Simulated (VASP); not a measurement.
# Si24BMo12 (a cell with a defect) in VASP: a series of runs

The runs below take Si24BMo12 (a cell with a defect) through single point, with PBE.

Everything below comes from runs of VASP 6.6.1. Logs are shortened: lines on timing, memory, paths and dates and some standing lists are left out, and cuts for length are marked.

### Step 1. The cell of the first run

The cell holds a defect, 37 atoms: a = 9.093 Å, b = 9.093 Å, c = 13.640 Å, α = 138.56°, β = 138.56°, γ = 60.04°.

### Step 2. Single point, PBE

Input file INCAR:

```
PREC = Accurate
ENCUT = 520
EDIFF = 1E-6
ISMEAR = 1
SIGMA = 0.1
LREAL = Auto
LASPH = True
NELM = 60
ALGO = Normal
ISIF = 2
LWAVE = False
LCHARG = True
GGA = PE
LELF = True
LVHAR = True
NBANDS = 158
```

Input file KPOINTS:

```
regular mesh
0
Gamma
  1 1 1
```

Input file POSCAR:

```
Si24BMo12
1.0
   -3.2169367600      3.2169367600      7.8733419900
    3.2169367600     -3.2169367600      7.8733419900
    4.8254051400      4.8254051400    -11.8100129900
Si Mo B
24 12 1
Direct
    0.3329348914      0.3295810797      0.0007265711
    0.0806751326      0.1992240903     -0.0338424433
    0.3340237612      0.3420264053      0.3441474761
    0.1732160965      0.1670659911      0.3354341145
    0.3351027554      0.3296918625      0.6676132690
    0.1700489418      0.1632308097      0.6662164951
    0.3420607299      0.7927724187     -0.0088539716
    0.1658737620      0.6676980503      0.0010179456
    0.3386395134      0.8314563197      0.3375350779
    0.1682254117      0.6684783293      0.3343978284
    0.3359638345      0.8330569138      0.6696092673
    0.1701481782      0.6658921480      0.6673025179
    0.8169288603      0.3498512918      0.0080979729
    0.6725049330      0.1634552929      0.0003333399
    0.8383901716      0.3331722823      0.3369395839
    0.6856029843      0.1633521211      0.3415213753
    0.8371627933      0.3334716670      0.6701790640
    0.6624907306      0.1651803639      0.6616745967
    0.8392503433      0.8400703781      0.0055193293
    0.6697958343      0.6648022640     -0.0013244484
    0.8377900790      0.8346465606      0.3393695353
    0.6671399720      0.6628167599      0.3323732316
    0.8325905006      0.8220592087      0.6617132463
    0.6699476574      0.6654104218      0.6667071275
    0.0084068849      0.0027888075      0.0025581272
    0.0015934995      0.0000639388      0.3336122985
    0.0011230677     -0.0028204354      0.6668128181
   -0.0070321323      0.5174857945      0.0032337181
    0.0007438881      0.5018527442      0.3354896538
   -0.0001841982      0.4985618511      0.6664463204
    0.5072818342     -0.0063271122     -0.0015881568
    0.5058463605     -0.0052692201      0.3337644101
    0.5045755494     -0.0041612155      0.6668378937
    0.4994924083      0.4955125352      0.0017210990
    0.4937326116      0.4874875401      0.3250087722
    0.5052235464      0.5020853125      0.6698982585
    0.3440411142      0.1003987742      0.0986184551
```

Potentials or basis: VASP PAW PBE potentials, release 64 (Si, Mo_sv, B).

Run with:

```sh
$ cat potpaw_PBE.64/Si/POTCAR potpaw_PBE.64/Mo_sv/POTCAR potpaw_PBE.64/B/POTCAR > POTCAR
$ mpirun -np 1 vasp_gam > vasp.out
```

OUTCAR:

```text
PREC = Accurate
   ENCUT = 520
   EDIFF = 1E-6
   ISMEAR = 1
   LREAL = Auto
   LASPH = True
   NELM = 60
   ISIF = 2
   GGA = PE

 ion  position               nearest neighbor table
   1  0.333  0.330  0.001-  35 2.58  34 2.61  27 2.62  22 2.63  31 2.63   6 2.66   8 2.66   2 2.67
                            14 2.68  28 2.70
   2  0.081  0.199  0.966-  37 1.90  28 2.32  13 2.36  27 2.49  23 2.53  25 2.62   1 2.67  18 2.72
                            35 2.82   3 2.95  10 3.05  31 3.19
   3  0.334  0.342  0.344-  37 2.30   4 2.54  36 2.55  29 2.58  24 2.60  25 2.62  10 2.63  35 2.63
                            32 2.68  16 2.79   2 2.95  11 3.14
   4  0.173  0.167  0.335-   3 2.54  19 2.60  36 2.63  32 2.63  25 2.64  29 2.64  26 2.64  15 2.65
                             5 2.65   9 2.66
   5  0.335  0.330  0.668-   6 2.59  26 2.61  18 2.62  33 2.63  30 2.63  20 2.64  34 2.65   4 2.65
                            12 2.65  36 2.67   7 3.03  13 3.13
   6  0.170  0.163  0.666-   5 2.59  21 2.60  34 2.61  11 2.62  26 2.62  33 2.63  30 2.64  27 2.64
                            17 2.65   1 2.66  16 3.13
   7  0.342  0.793  0.991-  37 1.96  34 2.41   8 2.50  30 2.52  20 2.55  32 2.62  12 2.66  25 2.71
                            31 2.80  16 2.82   5 3.03
   8  0.166  0.668  0.001-   7 2.50  28 2.57  19 2.60  17 2.61  34 2.62  32 2.63  25 2.63  30 2.63
                             9 2.65   1 2.66
   9  0.339  0.831  0.338-  10 2.59  33 2.59  18 2.59  28 2.60  22 2.62  26 2.63  35 2.64  32 2.65
[... 40 lines left out ...]
                             4 2.64  10 2.64  27 3.19  34 3.20  36 3.24  25 3.24
  30  1.000  0.499  0.666-   7 2.52  16 2.56  23 2.58  24 2.60  15 2.61  17 2.62   8 2.63   5 2.63
                             6 2.64  12 2.65  26 3.22  25 3.22  34 3.24  35 3.24
  31  0.507  0.994  0.998-  37 2.15  19 2.57  11 2.58  20 2.59  14 2.62  12 2.62   1 2.63  15 2.64
                            16 2.68   7 2.80  36 3.16  26 3.19   2 3.19  35 3.21  27 3.24
  32  0.506  0.995  0.334-  21 2.58  18 2.59  22 2.61   7 2.62   8 2.63   4 2.63  17 2.64   9 2.65
                            16 2.65   3 2.68  34 3.19  27 3.19  25 3.23  36 3.26
  33  0.505  0.996  0.667-   9 2.59  24 2.60  10 2.61  23 2.61  14 2.62   5 2.63   6 2.63  13 2.63
                            18 2.64  11 2.64  25 3.22  26 3.24  34 3.24  35 3.25
  34  0.499  0.496  0.002-   7 2.41  13 2.46  22 2.59   1 2.61   6 2.61  14 2.61   8 2.62   5 2.65
                            21 2.67  20 2.71  32 3.19  29 3.20  30 3.24  33 3.24
  35  0.494  0.487  0.325-  37 2.44   1 2.58  10 2.62   3 2.63   9 2.64  24 2.64  15 2.65  23 2.65
                            16 2.66  22 2.66   2 2.82  31 3.21  30 3.24  33 3.25  28 3.27
  36  0.505  0.502  0.670-   3 2.55  20 2.60  18 2.61  11 2.61  17 2.61  24 2.62  12 2.62   4 2.63
                            19 2.65   5 2.67  28 3.13  31 3.16  29 3.24  32 3.26
  37  0.344  0.100  0.099-   2 1.90   7 1.96  16 2.11  31 2.15   3 2.30  35 2.44  25 2.60

  Warning from LATTYP: Got some problem with cell dimensions!
  Tried to take original basis but could not verify dimensions!
  LATTYP: Found a base centered monoclinic cell.
 ALAT       =    15.7466839800
 B/A-ratio  =     0.5778277637
 C/A-ratio  =     0.5003101737
 COS(beta)  =    -0.4996900180

  Lattice vectors:

 A1 = (   3.2169367600,  -3.2169367600,  -7.8733419900)
 A2 = (  -3.2169367600,   3.2169367600,  -7.8733419900)
 A3 = (   4.8254051400,   4.8254051400,   3.9366709900)

Analysis of symmetry for initial positions (statically):
=====================================================================
 Subroutine PRICEL returns:
 Original cell was already a primitive cell.

 Routine SETGRP: Setting up the symmetry group for a
 base centered monoclinic supercell.

 Subroutine GETGRP returns: Found  1 space group operations
 (whereof  1 operations were pure point group operations)
 out of a pool of  4 trial point group operations.

The static configuration has the point symmetry C_1 .

Analysis of symmetry for dynamics (positions and initial velocities):
=====================================================================
 Subroutine PRICEL returns:
 Original cell was already a primitive cell.

 Routine SETGRP: Setting up the symmetry group for a
 base centered monoclinic supercell.

 Subroutine GETGRP returns: Found  1 space group operations
 (whereof  1 operations were pure point group operations)
 out of a pool of  4 trial point group operations.

The dynamic configuration has the point symmetry C_1 .

 Subroutine INISYM returns: Found  1 space group operations
 (whereof  1 operations are pure point group operations),
 and found     1 'primitive' translations

----------------------------------------------------------------------------------------

                                     Primitive cell

  volume of cell :     488.8723

  direct lattice vectors                    reciprocal lattice vectors
    -3.216936760  3.216936760  7.873341990     0.000000000  0.155427364  0.063505434
     3.216936760 -3.216936760  7.873341990     0.155427364  0.000000000  0.063505434
     4.825405140  4.825405140-11.810012990     0.103618243  0.103618243  0.000000000

  length of vectors
     9.093232557  9.093232557 13.639848839     0.167900582  0.167900582  0.146538324

  position of ions in fractional coordinates (direct lattice)
     0.332934891  0.329581080  0.000726571
     0.080675133  0.199224090  0.966157557
     0.334023761  0.342026405  0.344147476
     0.173216096  0.167065991  0.335434115
     0.335102755  0.329691862  0.667613269
     0.170048942  0.163230810  0.666216495
[... 29 lines left out ...]
     0.505223546  0.502085313  0.669898258
     0.344041114  0.100398774  0.098618455

  ion indices of the primitive-cell ions
   primitive index   ion index
                 1           1
                 2           2
                 3           3
                 4           4
                 5           5
                 6           6
[... 29 lines left out ...]
                36          36
                37          37

----------------------------------------------------------------------------------------

 KPOINTS: regular mesh

Automatic generation of k-mesh.
 Grid dimensions read from file:
 generate k-points for:    1    1    1

 Generating k-lattice:

  Cartesian coordinates                     Fractional coordinates (reciprocal lattice)
     0.000000000  0.155427364  0.063505434     1.000000000  0.000000000 -0.000000000
     0.155427364  0.000000000  0.063505434     0.000000000  1.000000000 -0.000000000
     0.103618243  0.103618243  0.000000000     0.000000000  0.000000000  1.000000000

  Length of vectors
     0.167900582  0.167900582  0.146538324

  Shift w.r.t. Gamma in fractional coordinates (k-lattice)
     0.000000000  0.000000000  0.000000000

 Subroutine IBZKPT returns following result:
 ===========================================

 Found      1 irreducible k-points:

 Following reciprocal coordinates:
            Coordinates               Weight
  0.000000  0.000000  0.000000      1.000000
   k-points           NKPTS =      1   k-points in BZ     NKDIM =      1   number of bands    NBANDS=    158
   number of dos      NEDOS =    301   number of ions     NIONS =     37
   total plane-waves  NPLWV = 529200
   dimension x,y,z NGX =    70 NGY =   70 NGZ =  108
   dimension x,y,z NGXF=   140 NGYF=  140 NGZF=  216
   ions per type =              24  12   1
   NGX,Y,Z   is equivalent  to a cutoff of  12.80, 12.80, 13.16 a.u.
   NGXF,Y,Z  is equivalent  to a cutoff of  25.60, 25.60, 26.33 a.u.
 SYSTEM =  unknown system
   PREC   = accura    normal or accurate (medium, high low for compatibility)
   ISTART =      0    job   : 0-new  1-cont  2-samecut
   ICHARG =      2    charge: 1-file 2-atom 10-const
   ISPIN  =      1    spin polarized calculation?
   LNONCOLLINEAR =      F non collinear calculations
   LSORBIT =      F    spin-orbit coupling
   LASPH  =      T    aspherical Exc in radial PAW
   ENCUT  =  520.0 eV  38.22 Ry    6.18 a.u.  16.91 16.91 25.36*2*pi/ulx,y,z
   NELM   =     60;   NELMIN=  2; NELMDL= -5     # of ELM steps
   EDIFF  = 0.1E-05   stopping-criterion for ELM
   LREAL  =      T    real-space projection
   EDIFFG = 0.1E-04   stopping-criterion for IOM
   NSW    =      0    number of steps for IOM
   IBRION =     -1    ionic relax: 0-MD 1-quasi-New 2-CG
   NFREE  =      0    steps in history (QN), initial steepest desc. (CG)
   ISIF   =      2    stress and relaxation
   ISYM   =      2    0-nonsym 1-usesym 2-fastsym
   POTIM  = 0.5000    time-step for ionic-motion
   TEBEG  =    0.0;   TEEND  =   0.0 temperature during run
   PSTRESS=    0.0 pullay stress
   NELECT =     267.0000    total number of electrons
   NUPDOWN=      -1.0000    fix difference up-down
   EMIN   =  10.00;   EMAX   =-10.00  energy-range for DOS
   EFERMI =   0.00;   METHOD = LEGACY
   ISMEAR =     1;   SIGMA  =   0.10  broadening in eV -4-tet -1-fermi 0-gaus
   EFERMI_NEDOS =   21; number of points for ismear=-14 and -15
   IALGO  =     38    algorithm
   IMIX   =      4    mixing-type and parameters
     AMIX     =   0.40;   BMIX     =  1.00
     AMIX_MAG =   1.60;   BMIX_MAG =  1.00
  volume/ion in A,a.u.               =      13.21        89.16
  Fermi-wavevector in a.u.,A,eV,Ry     =   1.338177  2.528787 24.364180  1.790717
  Thomas-Fermi vector in A             =   2.466668
   LORBIT       =      0    0 simple, 1 ext, 2 COOP (PROOUT), +10 PAW based schemes
   GGA     = PE    functional components
   LHFCALC =     F    Hartree Fock is set to
   AEXX    =    0.0000 exact exchange contribution
   IVDW    =     0    specifies the selected vdW correction
   LEPSILON=     F    determine dielectric tensor
   LRPA    =     F    only Hartree local field effects (RPA)
 non-spin polarized calculation
 Methfessel and Paxton  Order N= 1 SIGMA  =   0.10
  energy-cutoff  :      520.00
  volume of cell :      488.87
 maximum number of plane-waves:      6590
 NGX is ok and might be reduce to    70
   NGX = 33   NGY = 33   NGZ = 51

 number of electron     267.0000005 magnetization

 Free energy of the ion-electron system (eV)
  ---------------------------------------------------
  ext. energy  EPLUGINS =         0.00000000
  ---------------------------------------------------
  free energy    TOTEN  =      -285.10141492 eV

  energy without entropy =     -285.08526678  energy(sigma->0) =     -285.09603221

 E-fermi :  12.6245     XC(G=0): -12.4239

 val. band max:       12.6206464580   @ k =   0.0000   0.0000   0.0000
 cond. band min:      12.7610639175   @ k =   0.0000   0.0000   0.0000
 fundamental gap:      0.1404174594
 Fermi energy:        12.6245450886

 k-point     1 :       0.0000    0.0000    0.0000
  band No.  band energies     occupation
      1     -48.5378      2.00000
      2     -48.5136      2.00000
      3     -48.4185      2.00000
      4     -48.3268      2.00000
      5     -48.3177      2.00000
      6     -48.3087      2.00000
[... 137 lines left out ...]
    144      14.2232     -0.00000
    145      14.2507     -0.00000
 [bands above 145 left out]

------------------------ aborting loop because EDIFF is reached ----------------------------------------

  FORCE on cell =-STRESS in cart. coord.  units (eV):
  Direction    XX          YY          ZZ          XY          YZ          ZX
  --------------------------------------------------------------------------------------
  -------------------------------------------------------------------------------------
  Total       13.0221482     16.2850782      4.2300154     28.4360743     -7.0136838     -3.2095833
  in kB       42.6773851     53.3709604     13.8629967     93.1933254    -22.9858913    -10.5187423
  external PRESSURE =      36.6371141 kB  Pullay stress =       0.0000000 kB

 VOLUME and BASIS-vectors are now :
 -----------------------------------------------------------------------------
  energy-cutoff  :      520.00
  volume of cell :      488.87
      direct lattice vectors                 reciprocal lattice vectors
    -3.216936760  3.216936760  7.873341990     0.000000000  0.155427364  0.063505434
     3.216936760 -3.216936760  7.873341990     0.155427364  0.000000000  0.063505434
     4.825405140  4.825405140-11.810012990     0.103618243  0.103618243  0.000000000

 POSITION                                       TOTAL-FORCE (eV/Angst)
 -----------------------------------------------------------------------------------
     -0.00728      0.01430      5.20763        -0.042546     -0.072049     -0.002956
      5.04347      4.28074     -9.20659        -0.938021      0.024035      0.196902
      1.68640      1.63491      1.25839         0.192912     -0.171522     -0.049053
      1.59882      1.63839     -1.28232        -0.041912     -0.004895      0.006535
      3.20410      3.23891     -2.65037        -0.039170     -0.029477      0.002320
      3.19283      3.23670     -5.24400        -0.012173      0.000423      0.050890
[... 29 lines left out ...]
      3.22243      3.24263      0.01938        -0.060100     -0.093023     -0.024856
     -0.30791      1.25966      2.33454         2.000408      2.063359     -0.674300
 -----------------------------------------------------------------------------------
    total drift:                               -0.002662     -0.004818     -0.003011

  FREE ENERGIE OF THE ION-ELECTRON SYSTEM (eV)
  ---------------------------------------------------
  free  energy   TOTEN  =      -285.1014149220 eV

  energy  without entropy=     -285.0852667752  energy(sigma->0) =     -285.09603221
```

It took 8.4 min on 1 thread of Intel Xeon Platinum 8488C (Sapphire Rapids), shared host; peak memory 1 GiB.

Results:

```yaml
Free_energy: -285.1014 eV
Pressure: 3.7 GPa
Largest_force: 2.952 eV/Å
Band_gap_on_the_k_mesh: zero (an odd number of electrons rules out a gap without spin polarisation)
```

Forces on the atoms (eV/Å):
```
Si  -0.043 -0.072 -0.003
Si  -0.938  0.024  0.197
Si   0.193 -0.172 -0.049
Si  -0.042 -0.005  0.007
Si  -0.039 -0.029  0.002
Si  -0.012  0.000  0.051
Si  -0.329 -0.355  0.040
Si   0.031 -0.042 -0.003
Si  -0.051 -0.022 -0.034
Si  -0.037 -0.051  0.050
Si  -0.017 -0.088 -0.047
Si   0.048 -0.069  0.065
Si  -0.188  0.119  0.189
Si  -0.031 -0.021  0.042
Si  -0.031 -0.002  0.044
Si  -0.093  0.310  0.122
Si   0.019 -0.039 -0.027
Si  -0.078 -0.114  0.023
Si   0.073 -0.107 -0.127
Si  -0.066 -0.034  0.057
Si  -0.076 -0.088 -0.029
Si  -0.002 -0.039  0.035
Si   0.005  0.023  0.042
Si   0.010 -0.029  0.016
Mo   0.013 -0.032  0.057
Mo   0.038 -0.038  0.008
Mo  -0.076 -0.244  0.114
Mo  -0.110  0.047 -0.058
Mo  -0.073 -0.066 -0.010
Mo  -0.021 -0.072 -0.028
Mo   0.203 -0.405 -0.131
Mo  -0.090 -0.127  0.038
Mo  -0.027 -0.056 -0.013
Mo  -0.031 -0.007  0.078
Mo  -0.072 -0.069 -0.020
Mo  -0.060 -0.093 -0.025
B    2.000  2.063 -0.674
```

Caveat: the k points lie up to 0.92 Å⁻¹ apart, too coarse for converged energies and pressures of a metal; an odd number of electrons without spin polarisation forces a metal; a magnetic or distorted state may lie lower.

[end of part 1 of 2]

The gap in the log of VASP goes by the Fermi energy; the results here count the filled bands.